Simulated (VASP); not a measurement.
Runs of VASP 6.6.1 on Al8C. The cell holds a slab with vacuum, 9 atoms: a = 2.854 Å, b = 2.854 Å, c = 33.476 Å, α = 90.00°, β = 90.00°, γ = 120.00°. 

```tsv
cell	gap on the mesh (eV)	largest force (eV/Å)	work function (eV)
C at 8/9 of the long diagonal of the hexagonal surface cell, 3.73 Å above the top plane	none	0.28	6.09
C at 0/9 of the long diagonal of the hexagonal surface cell, 3.73 Å above the top plane	none	0.29	-
C at 0/9 of the long diagonal of the hexagonal surface cell, 2.53 Å above the top plane	none	(b)	-
C at 5/9 of the long diagonal of the hexagonal surface cell, 1.38 Å above the top plane	none	(a)	7.03
```

Alike in all rows: task single point; level PBE; potentials or basis VASP PAW PBE potentials, release 64 (Al, C); no spin polarisation; k mesh 9 × 9 × 1; cutoff (eV) 520; smearing gaussian 0.1 eV.

Question: Estimate the missing entries.

Answer: (a) 0.58; (b) 1.54.

A k mesh can miss the band edges.

A gap of «none» marks a metal or a gap under the smearing width.

Not every run made on this cell is shown here.

Time and hardware: 4 timed runs behind this (PBE single point; inputs of 9 atoms) needed 4.7 to 10 min of wall time each, on one MPI rank of AMD EPYC 7R13 (Zen 3). Launch command: `mpirun -np 1 vasp_std > vasp.out`. The hosts were shared with other jobs, which can slow a run.
